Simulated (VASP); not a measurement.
# Cd₃NSe₃O: adsorption on a surface

Cd₃NSe₃O, slab, 8 atoms in the cell. PBE; PAW potentials Cd, Se, N, O (PBE set).

Crystal: CdSe, F-43m; Vacuum (Å): 16; k-point spacing in the plane (1/Å): 0.3; Face: (1 1 0); Atomic planes: 3; Dipole correction: yes; Starting cell: bulk cell relaxed first with the same functional; Adsorbate: NO; Site: threefold hollow; Surface cell: 1, 1; Vacuum around the gas molecule (Å): 13.

## Input

INCAR.step1:
```
  PREC = Accurate
  ENCUT = 725
  EDIFF = 1E-6
  ISMEAR = 0
  SIGMA = 0.01
  LREAL = False
  LASPH = True
  ALGO = Normal
  NELM = 120
  LWAVE = False
  LCHARG = False
  GGA = PE
  IBRION = 2
  NSW = 40
  EDIFFG = -0.01
  ISYM = 0
  ISPIN = 2
  MAGMOM = 0.5 0.5
  NUPDOWN = 1
```

INCAR.step2:
```
  PREC = Accurate
  ENCUT = 725
  EDIFF = 1E-6
  ISMEAR = 0
  SIGMA = 0.02
  LREAL = Auto
  LASPH = True
  ALGO = Normal
  NELM = 120
  LWAVE = False
  LCHARG = False
  GGA = PE
  KPAR = 4
  LVHAR = True
  LVACPOTAV = True
  LDIPOL = True
  IDIPOL = 3
  DIPOL = 0.5 0.5 0.5
  AMIN = 0.01
```

INCAR.step3, as INCAR.step2 but for:
```
+ ISPIN = 2
+ MAGMOM = 0 0 0 0 0 0 1 1
```

KPOINTS.step1:
```
Automatic mesh
0
Gamma
  1 1 1
  0 0 0
```

KPOINTS.step2:
```
Automatic mesh
0
Gamma
  5 4 1
  0 0 0
```

POSCAR.step1:
```
NO
1.0
   14.1600000000      0.0000000000      0.0000000000
    0.0000000000     14.4600000000      0.0000000000
    0.0000000000      0.0000000000     14.7600000000
N O
1 1
Direct
    0.5000000000      0.5000000000      0.4607046071
    0.5000000000      0.5000000000      0.5392953929
```

POSCAR.step2:
```
CdSe
1.0
    4.3791138915      0.0000000000      0.0000000000
    0.0000000000      6.1930022565      0.0000000000
    0.0000000000      0.0000000000     20.3791138912
Cd Se
3 3
Direct
    0.2500000000      0.2500000000      0.3925587757
    0.7500000000      0.7500000000      0.5000000000
    0.2500000000      0.2500000000      0.6074412243
    0.7500000000      0.5000000000      0.3925587757
    0.2500000000      0.0000000000      0.5000000000
    0.7500000000      0.5000000000      0.6074412243
```

POSCAR.step3:
```
Cd3Se3NO
1.0
    4.3791138915      0.0000000000      0.0000000000
    0.0000000000      6.1930022565      0.0000000000
    0.0000000000      0.0000000000     22.1191138916
Cd Se N O
3 3 1 1
Direct
    0.2500000000      0.2500000000      0.3616781413
    0.7500000000      0.7500000000      0.4606675021
    0.2500000000      0.2500000000      0.5596568629
    0.7500000000      0.5000000000      0.3616781413
    0.2500000000      0.0000000000      0.4606675021
    0.7500000000      0.5000000000      0.5596568629
    0.2500000000      0.6250000000      0.5845222351
    0.2500000000      0.6250000000      0.6383218587
```

Commands (each step's output is kept before the next begins):
```
cat potpaw_PBE.64/N/POTCAR potpaw_PBE.64/O/POTCAR > POTCAR
cp INCAR.step1 INCAR
cp KPOINTS.step1 KPOINTS
cp POSCAR.step1 POSCAR
mpirun -np 4 vasp_gam > vasp.out
cat potpaw_PBE.64/Cd/POTCAR potpaw_PBE.64/Se/POTCAR > POTCAR
rm WAVECAR CHG
cp INCAR.step2 INCAR
cp KPOINTS.step2 KPOINTS
cp POSCAR.step2 POSCAR
mpirun -np 4 vasp_std > vasp.out
cat potpaw_PBE.64/Cd/POTCAR potpaw_PBE.64/Se/POTCAR potpaw_PBE.64/N/POTCAR potpaw_PBE.64/O/POTCAR > POTCAR
rm WAVECAR CHG
cp INCAR.step3 INCAR
cp POSCAR.step3 POSCAR
mpirun -np 4 vasp_std > vasp.out
```

## Result

- Adsorption energy (eV per adsorbate): 0.88
- Height over the top plane (Å): 0.55
- Shortest bond to the surface (Å): 2.39
- Moved sideways (Å): 0.00

Limits: NO on the (110) face, one per 1×1 surface cell, energies counted from the clean slab and an NO molecule; the atoms keep their starting positions, so the number serves for convergence, not as the relaxed result.

VASP 6.6.1 took 1474 s on 4 cores (Intel Xeon Platinum 8259CL @ 2.50GHz (Skylake/Cascade Lake)), a shared host.
